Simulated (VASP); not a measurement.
# MnSe (Fm-3m) in VASP: single point with PBEsol

Aim: the single point of MnSe with PBEsol.

Program: VASP 6.6.1. These are calculated values, not measurements. Logs are shortened: lines on timing, memory, paths and dates and some standing lists are left out, and cuts for length are marked.

## 1. The cell of the first run

Symmetry: Fm-3m, No. 225, cubic system. The conventional cell has a = 4.881 Å, b = 4.881 Å, c = 4.881 Å, α = 90.00°, β = 90.00°, γ = 90.00°. Within 3.2 Å of Mn (site symmetry m-3m) lie 6 Se at 2.44 Å. Within 3.2 Å of Se (site symmetry m-3m) lie 6 Mn at 2.44 Å.

## 2. Single point, PBEsol

POSCAR reads:

```
MnSe
1.0
    0.0000000000      2.4406726503      2.4406726503
    2.4406726503      0.0000000000      2.4406726503
    2.4406726503      2.4406726503      0.0000000000
Mn Se
1 1
Direct
    0.0000000000      0.0000000000      0.0000000000
    0.5000000000      0.5000000000      0.5000000000
```

INCAR.step1 reads:

```
SYSTEM = MnSe
ALGO = Normal ; EDIFF = 1E-6
ENCUT = 400 ; GGA = PS
GGA_COMPAT = .False. ; ISIF = 2
ISMEAR = 0 ; LASPH = .True.
LCHARG = .True. ; LMAXMIX = 4
LORBIT = 11 ; LREAL = .False.
LWAVE = .False. ; NBANDS = 16
NEDOS = 2001 ; NELM = 120
PREC = Accurate ; SIGMA = 0.1
```

KPOINTS.step1 reads:

```
k-points
0
Gamma
  14 14 14
  0 0 0
```

INCAR.step2 reads:

```
SYSTEM = MnSe
ALGO = Normal ; EDIFF = 1E-6
ENCUT = 400 ; GGA = PS
GGA_COMPAT = .False. ; ICHARG = 11
ISIF = 2 ; ISMEAR = -5
LASPH = .True. ; LCHARG = .False.
LMAXMIX = 4 ; LORBIT = 11
LREAL = .False. ; LWAVE = .False.
NBANDS = 16 ; NEDOS = 2001
NELM = 120 ; PREC = Accurate
SIGMA = 0.1
```

KPOINTS.step2 reads:

```
k-points
0
Gamma
  21 21 21
  0 0 0
```

Potentials or basis: VASP PAW PBE potentials, release 64 (Mn_pv, Se).

Launch:

```console
cat potpaw_PBE.64/Mn_pv/POTCAR potpaw_PBE.64/Se/POTCAR > POTCAR
cp INCAR.step1 INCAR
cp KPOINTS.step1 KPOINTS
mpirun -np 1 vasp_std > vasp.out
cp INCAR.step2 INCAR
cp KPOINTS.step2 KPOINTS
mpirun -np 1 vasp_std > vasp.out
```

OUTCAR:

```text
SYSTEM = MnSe
   EDIFF = 1E-6
   ENCUT = 400
   GGA = PS
   ICHARG = 11
   ISIF = 2
   ISMEAR = -5
   LASPH = .True.
   LORBIT = 11
   LREAL = .False.
   NELM = 120
   PREC = Accurate

 ion  position               nearest neighbor table
   1  0.000  0.000  0.000-   2 2.44   2 2.44   2 2.44   2 2.44   2 2.44   2 2.44
   2  0.500  0.500  0.500-   1 2.44   1 2.44   1 2.44   1 2.44   1 2.44   1 2.44

  LATTYP: Found a face centered cubic cell.
 ALAT       =     4.8813453006

  Lattice vectors:

 A1 = (   0.0000000000,   2.4406726503,   2.4406726503)
 A2 = (   2.4406726503,   0.0000000000,   2.4406726503)
 A3 = (   2.4406726503,   2.4406726503,   0.0000000000)

Analysis of symmetry for initial positions (statically):
=====================================================================
 Subroutine PRICEL returns:
 Original cell was already a primitive cell.

 Routine SETGRP: Setting up the symmetry group for a
 face centered cubic supercell.

 Subroutine GETGRP returns: Found 48 space group operations
 (whereof 48 operations were pure point group operations)
 out of a pool of 48 trial point group operations.

The static configuration has the point symmetry O_h .

Analysis of symmetry for dynamics (positions and initial velocities):
=====================================================================
 Subroutine PRICEL returns:
 Original cell was already a primitive cell.

 Routine SETGRP: Setting up the symmetry group for a
 face centered cubic supercell.

 Subroutine GETGRP returns: Found 48 space group operations
 (whereof 48 operations were pure point group operations)
 out of a pool of 48 trial point group operations.

The dynamic configuration has the point symmetry O_h .

 Subroutine INISYM returns: Found 48 space group operations
 (whereof 48 operations are pure point group operations),
 and found     1 'primitive' translations

----------------------------------------------------------------------------------------

                                     Primitive cell

  volume of cell :      29.0776

  direct lattice vectors                    reciprocal lattice vectors
     0.000000000  2.440672650  2.440672650    -0.204861557  0.204861557  0.204861557
     2.440672650  0.000000000  2.440672650     0.204861557 -0.204861557  0.204861557
     2.440672650  2.440672650  0.000000000     0.204861557  0.204861557 -0.204861557

  length of vectors
     3.451632363  3.451632363  3.451632363     0.354830626  0.354830626  0.354830626
[... 89 lines left out ...]
   ISIF   =      2    stress and relaxation
   ISYM   =      2    0-nonsym 1-usesym 2-fastsym
   POTIM  = 0.5000    time-step for ionic-motion
   TEBEG  =    0.0;   TEEND  =   0.0 temperature during run
   PSTRESS=    0.0 pullay stress
   NELECT =      19.0000    total number of electrons
   NUPDOWN=      -1.0000    fix difference up-down
   EMIN   =  10.00;   EMAX   =-10.00  energy-range for DOS
   EFERMI =   0.00;   METHOD = LEGACY
   ISMEAR =    -5;   SIGMA  =   0.10  broadening in eV -4-tet -1-fermi 0-gaus
   EFERMI_NEDOS =   21; number of points for ismear=-14 and -15
   IALGO  =     38    algorithm
   IMIX   =      4    mixing-type and parameters
     AMIX     =   0.40;   BMIX     =  1.00
     AMIX_MAG =   1.60;   BMIX_MAG =  1.00
  volume/ion in A,a.u.               =      14.54        98.11
  Fermi-wavevector in a.u.,A,eV,Ry     =   1.420604  2.684553 27.458148  2.018117
  Thomas-Fermi vector in A             =   2.541502
   LORBIT       =     11    0 simple, 1 ext, 2 COOP (PROOUT), +10 PAW based schemes
   GGA     = PS    functional components
   LHFCALC =     F    Hartree Fock is set to
   AEXX    =    0.0000 exact exchange contribution
   IVDW    =     0    specifies the selected vdW correction
   LEPSILON=     F    determine dielectric tensor
   LRPA    =     F    only Hartree local field effects (RPA)
 non-spin polarized calculation
 Fermi weights with tetrahedron method with Bloechl corrections
  energy-cutoff  :      400.00
  volume of cell :       29.08
 maximum number of plane-waves:       544

 number of electron      19.0000016 magnetization

 Free energy of the ion-electron system (eV)
  ---------------------------------------------------
  ext. energy  EPLUGINS =         0.00000000
  ---------------------------------------------------
  free energy    TOTEN  =       -12.78573746 eV

  energy without entropy =      -12.78573746  energy(sigma->0) =      -12.78573746

 E-fermi :   8.6907     XC(G=0): -12.2072

 val. band max:        8.6911332937   @ k =  -0.2857   0.1905   0.0476
 cond. band min:       8.6250948472   @ k =   0.0952   0.0000   0.0000
 fundamental gap:     -0.0660384466
 Fermi energy:         8.6906626428

 k-point     1 :       0.0000    0.0000    0.0000
  band No.  band energies     occupation
      1     -38.9408      2.00000
      2     -38.9408      2.00000
      3     -38.9408      2.00000
      4      -7.7422      2.00000
      5       7.2324      2.00000
      6       7.2324      2.00000
[... 433 lines left out ...]
      3     -38.9431      2.00000
      4      -5.9589      2.00000
      5       1.0882      2.00000
      6       4.3154      2.00000
[... 8 lines left out ...]
     15      15.8689      0.00000
     16      21.3554      0.00000

 [... further k-points ...]

------------------------ aborting loop because EDIFF is reached ----------------------------------------

  FORCE on cell =-STRESS in cart. coord.  units (eV):
  Direction    XX          YY          ZZ          XY          YZ          ZX
  --------------------------------------------------------------------------------------
  -------------------------------------------------------------------------------------
  Total       -0.1441723     -0.1441723     -0.1441723      0.0000000     -0.0000000      0.0000000
  in kB       -7.9439017     -7.9439017     -7.9439017      0.0000000     -0.0000000      0.0000000
  external PRESSURE =      -7.9439017 kB  Pullay stress =       0.0000000 kB

 VOLUME and BASIS-vectors are now :
 -----------------------------------------------------------------------------
  energy-cutoff  :      400.00
  volume of cell :       29.08
      direct lattice vectors                 reciprocal lattice vectors
     0.000000000  2.440672650  2.440672650    -0.204861557  0.204861557  0.204861557
     2.440672650  0.000000000  2.440672650     0.204861557 -0.204861557  0.204861557
     2.440672650  2.440672650  0.000000000     0.204861557  0.204861557 -0.204861557

 POSITION                                       TOTAL-FORCE (eV/Angst)
 -----------------------------------------------------------------------------------
      0.00000      0.00000      0.00000         0.000000      0.000000      0.000000
      2.44067      2.44067      2.44067        -0.000000      0.000000     -0.000000
 -----------------------------------------------------------------------------------
    total drift:                                0.000000     -0.000000     -0.000000

  FREE ENERGIE OF THE ION-ELECTRON SYSTEM (eV)
  ---------------------------------------------------
  free  energy   TOTEN  =       -12.7857374628 eV

  energy  without entropy=      -12.7857374628  energy(sigma->0) =      -12.78573746

 total charge

# of ion       s       p       d       tot
------------------------------------------
    1        0.271   6.229   5.321  11.822
    2        1.436   2.393   0.112   3.941
--------------------------------------------------
tot          1.708   8.623   5.433  15.763
```

OSZICAR.step1:

```text
N       E                     dE             d eps       ncg     rms          rms(c)
DAV:   1     0.122158452954E+03    0.12216E+03   -0.91900E+03  3424   0.106E+03
DAV:   2    -0.958480886186E+01   -0.13174E+03   -0.12747E+03  3800   0.301E+02
DAV:   3    -0.138479432538E+02   -0.42631E+01   -0.42312E+01  3968   0.604E+01
DAV:   4    -0.138821825392E+02   -0.34239E-01   -0.34237E-01  4048   0.561E+00
DAV:   5    -0.138826936880E+02   -0.51115E-03   -0.51115E-03  3896   0.659E-01    0.124E+01
DAV:   6    -0.142508593149E+02   -0.36817E+00   -0.12569E+01  3376   0.446E+01    0.114E+01
DAV:   7    -0.128334249139E+02    0.14174E+01   -0.44744E+00  3352   0.292E+01    0.372E+00
DAV:   8    -0.128149583527E+02    0.18467E-01   -0.16999E-01  3336   0.435E+00    0.677E-01
DAV:   9    -0.128133042574E+02    0.16541E-02   -0.97488E-03  3816   0.128E+00    0.240E-01
DAV:  10    -0.128132820069E+02    0.22251E-04   -0.36164E-04  3848   0.200E-01    0.797E-02
DAV:  11    -0.128132661206E+02    0.15886E-04   -0.39660E-05  4056   0.588E-02    0.121E-02
DAV:  12    -0.128132661363E+02   -0.15691E-07   -0.69775E-06  3856   0.362E-02
   1 F= -.12813266E+02 E0= -.12792256E+02  d E =-.420207E-01
```

Run time: 56 s. Hardware: 1 thread of Intel Xeon 8481C, shared host; peak memory 0.21 GiB.

What came out:

- Valence electrons inside the program's atomic spheres: Mn 11.82; Se 3.94

Caveat: the PAW data sets were made with another functional, which shifts forces and pressure a little; an odd number of electrons without spin polarisation forces a metal; a magnetic or distorted state may lie lower; the run has no spin polarisation; semilocal functionals often make such compounds metallic where correlation or magnetic order opens a gap, which also shifts bond lengths. Spin polarisation is off, so any magnetic state and its effect on volume and gap are missing.
